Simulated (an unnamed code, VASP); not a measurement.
## Te24Mo11W (Mo0.91W0.09Te2, orthorhombic Td) in two plane-wave programs

Wanted: the spread between two codes on one cell, functional and k mesh. The cell is invented: As first built, before any earlier steps moved the atoms or strained the cell (in the runner's words): 3x1x1 conventional cells of the Te2W type (36 atoms: 11 Mo, 24 Te, 1 W); Mo/W share their sites, the best of 600 random draws by like-pair counts in two shells; start lattice of Te2W; atoms moved at random by 0.02 A. It may not be a known or stable phase. The structure shown is the end of the unnamed-code relaxation below.

Main program and level: unnamed code; plane waves, with VASP 6.6.1 beside it; PBE.

## 1. Set-up

The cell holds 36 atoms: 11 Mo, 24 Te and 1 W. Cell: a = 10.430 Å, b = 6.366 Å, c = 15.538 Å, α = 90.1°, β = 90.0°, γ = 90.0°. It derives from Te2W (Te2W type, space group 31), repeated 3×1×1. As first built, before any earlier steps moved the atoms or strained the cell (in the runner's words): 3x1x1 conventional cells of the Te2W type (36 atoms: 11 Mo, 24 Te, 1 W); Mo/W share their sites, the best of 600 random draws by like-pair counts in two shells; start lattice of Te2W; atoms moved at random by 0.02 A.

## 2. The unnamed code: relaxation, PBE

Unnamed-code runs on PAW files that the input asks for by source.

This run makes the geometry at which the two programs are then compared.

The input, input.yaml:

```yaml
crystal:
  lattice:
    - [10.43046, -0.0002, 0.00027]
    - [-0.00012, 6.36572, -0.00427]
    - [0.00036, -0.00957, 15.53825]
  atoms:
    - { symbol: Mo, position: [0.99982, 0.45464, 0.01345] }
    - { symbol: Mo, position: [0.16649, 0.09341, 0.00022] }
    - { symbol: Mo, position: [1.0e-05, 0.90615, 0.50025] }
    - { symbol: Mo, position: [0.33316, 0.45465, 0.01346] }
    - { symbol: Mo, position: [0.50049, 0.54514, 0.5137] }
    - { symbol: Mo, position: [0.49984, 0.09342, 0.00023] }
    - { symbol: Mo, position: [0.33259, 0.90617, 0.50026] }
    - { symbol: Mo, position: [0.6665, 0.45464, 0.01347] }
    - { symbol: Mo, position: [0.83209, 0.54514, 0.51369] }
    - { symbol: Mo, position: [0.83315, 0.09341, 0.00023] }
    - { symbol: Mo, position: [0.66629, 0.90625, 0.50046] }
    - { symbol: Te, position: [0.16651, 0.70289, 0.91228] }
    - { symbol: Te, position: [0.99959, 0.29709, 0.4126] }
    - { symbol: Te, position: [0.99901, 0.64943, 0.64062] }
    - { symbol: Te, position: [0.16648, 0.35096, 0.14013] }
    - { symbol: Te, position: [0.1663, 0.15643, 0.60165] }
    - { symbol: Te, position: [0.99981, 0.84509, 0.10137] }
    - { symbol: Te, position: [0.99983, 0.19681, 0.87356] }
    - { symbol: Te, position: [0.16631, 0.80228, 0.37291] }
    - { symbol: Te, position: [0.49984, 0.70289, 0.91231] }
    - { symbol: Te, position: [0.33301, 0.29706, 0.4126] }
    - { symbol: Te, position: [0.33357, 0.64947, 0.64064] }
    - { symbol: Te, position: [0.49982, 0.35101, 0.14014] }
    - { symbol: Te, position: [0.49963, 0.15521, 0.60158] }
    - { symbol: Te, position: [0.33315, 0.84512, 0.10138] }
    - { symbol: Te, position: [0.33319, 0.19683, 0.87357] }
    - { symbol: Te, position: [0.49978, 0.80196, 0.37379] }
    - { symbol: Te, position: [0.83316, 0.70292, 0.9123] }
    - { symbol: Te, position: [0.6663, 0.29625, 0.41225] }
    - { symbol: Te, position: [0.66629, 0.65006, 0.64058] }
    - { symbol: Te, position: [0.83316, 0.35095, 0.14014] }
    - { symbol: Te, position: [0.83295, 0.15519, 0.60157] }
    - { symbol: Te, position: [0.66648, 0.8451, 0.1014] }
    - { symbol: Te, position: [0.6665, 0.19685, 0.87356] }
    - { symbol: Te, position: [0.83282, 0.80199, 0.37378] }
    - { symbol: W, position: [0.16632, 0.54717, 0.51368] }
kpoints:
  mp_grid: { grid: [2, 4, 2], shift: [0.5, 0.5, 0.5] }
hamiltonian:
  xc: pbe
  pseudopotentials: { kind: paw, source: dft }
scf:
  occupations: { method: methfessel_paxton, width: 0.15 }
output:
  forces: true
  stress: true
relax:
  f_tol: 0.02
  max_steps: 15
  cell: { stress_tol: 0.1 }
basis: {}
```

Started as:

```
$ dft run input.yaml --threads 8 --pin off --max-ram 15360MiB --backend cpu --events-out ev --progress --plain --runs-dir out
```

Numbers of over 12 decimals in the logs are rounded to 6 here.

The program printed:

```text
The last accepted step is kept in <dir> (removed where the run ends without a failure and the disk answers)
Engine: dft, aarch64-unknown-linux-gnu
Pseudopotentials: kind: paw
Pseudopotential: Mo, paw, valence charge 14, recommended cutoff 500 eV (normal), Mo.paw
Pseudopotential: Te, paw, valence charge 16, recommended cutoff 640 eV (normal), Te.paw
Pseudopotential: W, paw, valence charge 28, recommended cutoff 760 eV (normal), W.paw
Functional definition: PBE
  parameter kappa = 0.804
  parameter beta = 0.066725
  exchange = pbe_x(kappa = kappa, mu = beta*pi^2/3)
  correlation = pbe_c(beta = beta)
Crystal: 36 atoms, lattice volume = 1031.699 Å³
Basis set: ecut = 760 eV, 49083 PW (Γ), exchange–correlation on 192×120×288 points (8 copies of the dense FFT grid, shifted against one another)
Bands: 340, of which v1, the nominal top of the filled ones, is band 283 counted from 1 (282 counted from 0)
Symmetry: 1 space group operations
Space group: P1 (ITA 1), of the structure as read, at distance tolerance 1.0e-4 Å
k-points: 8 of 16 (time reversal used)
Non-local potential: Mo, projectors of the file, l = 0: 3, l = 1: 3, l = 2: 2, l = 3: 2
Non-local potential: Te, projectors of the file, l = 0: 2, l = 1: 2, l = 2: 3, l = 3: 2
Non-local potential: W, projectors of the file, l = 0: 3, l = 1: 3, l = 2: 2, l = 3: 3
PAW form: soft (Blöchl's): semilocal exchange-correlation on the pseudo side does not see the compensation charge
PAW one-centre angular grid: Mo, 590 points (default); XC on 64 Gauss nodes
PAW one-centre angular grid: Te, 590 points (default); XC on 64 Gauss nodes
PAW one-centre angular grid: W, 590 points (default); XC on 64 Gauss nodes
Initial density: superposition of atomic densities (chi_scale 0.1, normalization cell), built separately for each of the 2 bonded fragments (scf.initial_density.interfragment_charge_transfer: auto; true builds it for the cell as a whole; a typed value also counts as a typed key of the start: scf.initial_density.chi_scale says what that changes, if anything)
Initial wavefunctions: pseudopotential atomic-orbital guess
Functional: x = pbe(κ = 0.804, μ = 0.219515), c = pbe(β = 0.066725)
SCF iter   1: F=—  HF=-240002.085859 eV  |F-HF|=—  |Δ(HF+E_count)|=         —  Δρ=5.15e-2  dr2=3.90e1  ethr=3.10e-3  ⟨swp⟩=6.5  Hψ=10964  notcnv=0  defer=4
preconditioner: auto → LDOS  [insulator: Δε(μ)=0.299 eV  Ē_g=7.446 eV  σ=0.150 eV  W_gap=0.96  n_scr=272 (ndim 8)  ℏωp=17.0 eV  f_vac=0.122  D(μ)=3.50/eV (n_scr^D=8)  ε∞_Penn≈6.2  β→1.0]
SCF iter   2: F=—  HF=-240250.850935 eV  |F-HF|=—  |Δ(HF+E_count)|=    2.49e2  S|Δr|=    0.00e0  Δρ=1.96e-1  dr2=2.78e3  ethr=3.10e-3  ⟨swp⟩=9.0  Hψ=8827  notcnv=0  defer=354  recentre
SCF iter   3: F=—  HF=-239997.340382 eV  |F-HF|=—  |Δ(HF+E_count)|=    2.54e2  S|Δr|=    0.00e0  Δρ=3.85e-2  dr2=2.20e1  ethr=3.10e-3  ⟨swp⟩=12.2  Hψ=10272  notcnv=0  defer=304
SCF iter   4: F=—  HF=-239993.480461 eV  |F-HF|=—  |Δ(HF+E_count)|=    3.86e0  S|Δr|=    0.00e0  Δρ=1.75e-2  dr2=3.82e0  ethr=3.10e-3  ⟨swp⟩=4.5  Hψ=3744  notcnv=0  defer=384
SCF iter   5: F=—  HF=-239992.831352 eV  |F-HF|=—  |Δ(HF+E_count)|=   6.49e-1  S|Δr|=    0.00e0  Δρ=6.59e-3  dr2=9.38e-1  ethr=6.76e-4  ⟨swp⟩=5.2  Hψ=5418  notcnv=0  defer=376
SCF iter   6: F=—  HF=-239992.791137 eV  |F-HF|=—  |Δ(HF+E_count)|=   4.02e-2  S|Δr|=    0.00e0  Δρ=2.59e-3  dr2=2.07e-1  ethr=1.66e-4  ⟨swp⟩=2.0  Hψ=2993  notcnv=0  defer=372
SCF iter   7: F=—  HF=-239992.780478 eV  |F-HF|=—  |Δ(HF+E_count)|=   1.07e-2  S|Δr|=    0.00e0  Δρ=1.20e-3  dr2=7.52e-2  ethr=3.67e-5  ⟨swp⟩=2.0  Hψ=3208  notcnv=0  defer=372
SCF iter   8: F=—  HF=-239992.773762 eV  |F-HF|=—  |Δ(HF+E_count)|=   6.72e-3  S|Δr|=    0.00e0  Δρ=4.31e-4  dr2=1.46e-2  ethr=1.33e-5  ⟨swp⟩=2.2  Hψ=3058  notcnv=0  defer=368
SCF iter   9: F=—  HF=-239992.772437 eV  |F-HF|=—  |Δ(HF+E_count)|=   1.33e-3  S|Δr|=    0.00e0  Δρ=2.44e-4  dr2=6.22e-3  ethr=2.58e-6  ⟨swp⟩=2.8  Hψ=4407  notcnv=0  defer=368
SCF iter  10: F=—  HF=-239992.771504 eV  |F-HF|=—  |Δ(HF+E_count)|=   9.34e-4  S|Δr|=    0.00e0  Δρ=1.64e-4  dr2=1.26e-3  ethr=1.10e-6  ⟨swp⟩=2.0  Hψ=2962  notcnv=0  defer=364
[...]
SCF iter  12: F=—  HF=-239992.771338 eV  |F-HF|=—  |Δ(HF+E_count)|=   5.48e-6  S|Δr|=    0.00e0  Δρ=2.81e-5  dr2=1.66e-5  ethr=2.67e-8  ⟨swp⟩=3.2  Hψ=3146  notcnv=0  defer=366
SCF iter  13: F=—  HF=-239992.773030 eV  |F-HF|=—  |Δ(HF+E_count)|=   1.69e-3  S|Δr|=    0.00e0  Δρ=9.73e-6  dr2=2.16e-6  ethr=2.94e-9  ⟨swp⟩=2.1  Hψ=3353  notcnv=0  defer=366
SCF iter  14: F=—  HF=-239992.773030 eV  |F-HF|=—  |Δ(HF+E_count)|=   1.35e-7  S|Δr|=    0.00e0  Δρ=4.13e-6  dr2=2.81e-7  ethr=3.82e-10  ⟨swp⟩=2.8  Hψ=3519  notcnv=0  defer=366
[...]
Initial density: handed on by an earlier stage of this run
Initial wavefunctions: pseudopotential atomic-orbital guess (no wavefunctions were taken with the density)
iter 1 solved again at ethr=2.81e-7 eV; its pass at ethr=3.10e-3 eV (dr2=1.59e-3 eV) is discarded
SCF iter   1: F=—  HF=-239992.771344 eV  |F-HF|=—  |Δ(HF+E_count)|=         —  Δρ=2.21e-6  dr2=9.81e-8  ethr=2.81e-7  ⟨swp⟩=4.0  Hψ=21025  notcnv=0
[...]
SCF converged after 6 iterations
Stability not checked: this state was not tested for a lower state beside it, because cold or Methfessel-Paxton smearing, or corrected tetrahedra, fill the levels in a way that the test cannot read (fill_not_monotonic; see scf.lower_state_search)
Free energy (F): -239992.773030 eV
Harris-Foulkes:  -239992.773030 eV  (|F-HF|=1.46e-10)
Internal energy: -239992.816899 eV  (E = F + TS)
E sigma→0 (E₀):  -239992.783998 eV
Entropy (-TS):   0.043869 eV (1.219 meV/atom)
Fermi energy:    11.105248 eV
Step filling:    the computed levels leave a gap of 0.2700 eV = 1.8 smearing widths at the electron count; against every level under it full and every level over it empty, smearing changes F+E_penalty+E_count by +14.804 meV and its σ→0 estimate by +3.836 meV
--- Per-component energies (eV) ---
  E_band       = -7998.855691
  E_kinetic    = 20491.043688
  E_local      = -79917.967062  (includes V_loc(G=0)·N_el)
  E_nonlocal   = -7820.711085
  E_hartree    = 33016.486658
  E_xc         = -13916.563117
  E_vxc        = -8176.698668  (∫ρ·V_xc dr)
  E_paw        = -141975.104808  (= ΣΔE_a)
  E_vpaw       = 1392.504459  (= ΣTr[D̂ρ^β])
  E_aug_tail   = -0.000724  (compensation charges beyond the density's cutoff)
  E_ewald      = -49870.000450
  E_smearing   = 0.043869  (= −TS)
  E_closure    = -0.000000  (closes the sum)
  Σ components = -239992.773030   (vs F -239992.773030, Δ=0.00e0)
--- Forces (eV/Å), atoms counted from 1 ---
  atom   1  Mo     0.00026354    -0.00104930     0.00313142
  atom   2  Mo     0.00034629    -0.00103321    -0.00133051
  atom   3  Mo     0.00007924     0.00171033     0.00596368
  atom   4  Mo     0.00006373    -0.00126747     0.00267298
  atom   5  Mo    -0.00139537     0.00288174     0.00053762
  atom   6  Mo     0.00027627    -0.00087744     0.00039668
  atom   7  Mo    -0.00012716    -0.00014157     0.00552138
  atom   8  Mo    -0.00011062    -0.00080737     0.00156148
  atom   9  Mo     0.00163879     0.00289523     0.00041983
  atom  10  Mo    -0.00037735    -0.00064872    -0.00198936
  atom  11  Mo     0.00034288    -0.00094343    -0.00066986
  atom  12  Te    -0.00052448     0.00231842    -0.00063738
  atom  13  Te    -0.00225254    -0.00048687    -0.00238689
  atom  14  Te    -0.00075177     0.00305454     0.00415858
  atom  15  Te    -0.00040640    -0.00095289     0.00093323
  atom  16  Te    -0.00064479     0.00299936    -0.00284659
  atom  17  Te    -0.00001174    -0.00273541     0.00058521
  atom  18  Te    -0.00036420    -0.00117813    -0.00170944
  atom  19  Te     0.00016262     0.00201282    -0.00345306
  atom  20  Te     0.00005933     0.00240397    -0.00092931
  atom  21  Te     0.00342456     0.00090248    -0.00272546
  atom  22  Te     0.00127502     0.00232268     0.00310866
  atom  23  Te    -0.00056290    -0.00202431     0.00174812
  atom  24  Te     0.00103125     0.00099429    -0.00079191
[...]
atom  29  Te    -0.00054862     0.00428824     0.00196941
  atom  30  Te     0.00010004    -0.00333913    -0.00173489
  atom  31  Te    -0.00019281    -0.00027680     0.00164004
  atom  32  Te    -0.00034672     0.00182856    -0.00069851
  atom  33  Te     0.00039461    -0.00247347    -0.00012002
  atom  34  Te     0.00069124    -0.00127529    -0.00209747
  atom  35  Te    -0.00120769     0.00138138    -0.00171973
  atom  36  W     -0.00115721    -0.00834411    -0.00283193
  max |Σ_I F_I| component: 1.58e-6 eV/Å
--- Stress (GPa, compression-positive) ---
        0.025218       0.001599      -0.000209
        0.001599       0.018485      -0.003188
       -0.000209      -0.003188       0.084617
  P = ⅓ Tr σ = 0.0428 GPa (0.428 kbar)
--- Relaxed structure (1 steps of the walk, 1 accepted, 1 SCFs on fresh bases) ---
  F+E_penalty+E_count = -239992.77303026 eV   max|allowed force component| = 8.344e-3 eV/Å   (the final SCF, on the basis selected at the relaxed cell)
  cell:  # Å, volume = 1031.6988 Å³
    - [10.43046, -0.0002, 0.00027]
    - [-0.00012, 6.36572, -0.00427]
    - [0.00036, -0.00957, 15.53825]
  atoms:
    - { symbol: Mo, position: [0.99982, 0.454640, 0.01345] }
    - { symbol: Mo, position: [0.16649, 0.093410, 0.00022] }
    - { symbol: Mo, position: [9.999999999999999e-6, 0.906150, 0.50025] }
    - { symbol: Mo, position: [0.33316, 0.454650, 0.01346] }
    - { symbol: Mo, position: [0.500490, 0.54514, 0.5137] }
    - { symbol: Mo, position: [0.49984, 0.093420, 0.00023] }
    - { symbol: Mo, position: [0.332590, 0.906170, 0.50026] }
    - { symbol: Mo, position: [0.6665, 0.45464, 0.01347] }
    - { symbol: Mo, position: [0.832090, 0.545140, 0.51369] }
    - { symbol: Mo, position: [0.83315, 0.093410, 0.00023] }
    - { symbol: Mo, position: [0.666290, 0.90625, 0.50046] }
    - { symbol: Te, position: [0.16651, 0.70289, 0.91228] }
    - { symbol: Te, position: [0.999590, 0.297090, 0.412600] }
    - { symbol: Te, position: [0.99901, 0.649430, 0.64062] }
    - { symbol: Te, position: [0.16648, 0.350960, 0.140130] }
    - { symbol: Te, position: [0.166300, 0.156430, 0.60165] }
    - { symbol: Te, position: [0.999810, 0.845090, 0.101370] }
    - { symbol: Te, position: [0.99983, 0.19681, 0.87356] }
    - { symbol: Te, position: [0.166310, 0.802280, 0.37291] }
    - { symbol: Te, position: [0.499840, 0.702890, 0.912310] }
    - { symbol: Te, position: [0.333010, 0.29706, 0.412600] }
    - { symbol: Te, position: [0.333570, 0.649470, 0.64064] }
    - { symbol: Te, position: [0.499820, 0.351010, 0.140140] }
    - { symbol: Te, position: [0.499630, 0.155210, 0.601580] }
    - { symbol: Te, position: [0.333150, 0.845120, 0.101380] }
    - { symbol: Te, position: [0.333190, 0.19683, 0.873570] }
    - { symbol: Te, position: [0.49978, 0.801960, 0.373790] }
    - { symbol: Te, position: [0.83316, 0.70292, 0.9123] }
    - { symbol: Te, position: [0.666300, 0.296250, 0.41225] }
    - { symbol: Te, position: [0.66629, 0.65006, 0.64058] }
    - { symbol: Te, position: [0.833160, 0.350950, 0.140140] }
    - { symbol: Te, position: [0.83295, 0.15519, 0.60157] }
    - { symbol: Te, position: [0.66648, 0.845100, 0.101400] }
    - { symbol: Te, position: [0.6665, 0.196850, 0.87356] }
    - { symbol: Te, position: [0.83282, 0.801990, 0.37378] }
    - { symbol: W, position: [0.166320, 0.547170, 0.51368] }
```

The job ended after 6.5 min (8 threads of Arm Neoverse V2, shared host; peak memory 9.9 GiB).

[end of part 1 of 2]

[Lines on the potential files, build, host, timing and source positions are cut from VASP's logs without a mark.]

[Logs are printed without paths, hosts, clocks, repeated set-up lines and the standing remarks that a program may print on its own settings, such as how far it seeks lower states.]

[Hosts, paths, dates, database ids (printed as entryN), source tags and the programs' standing remarks are cut or masked in the printed files.]

[VASP runs that did not converge can be left out without a line of their own.]
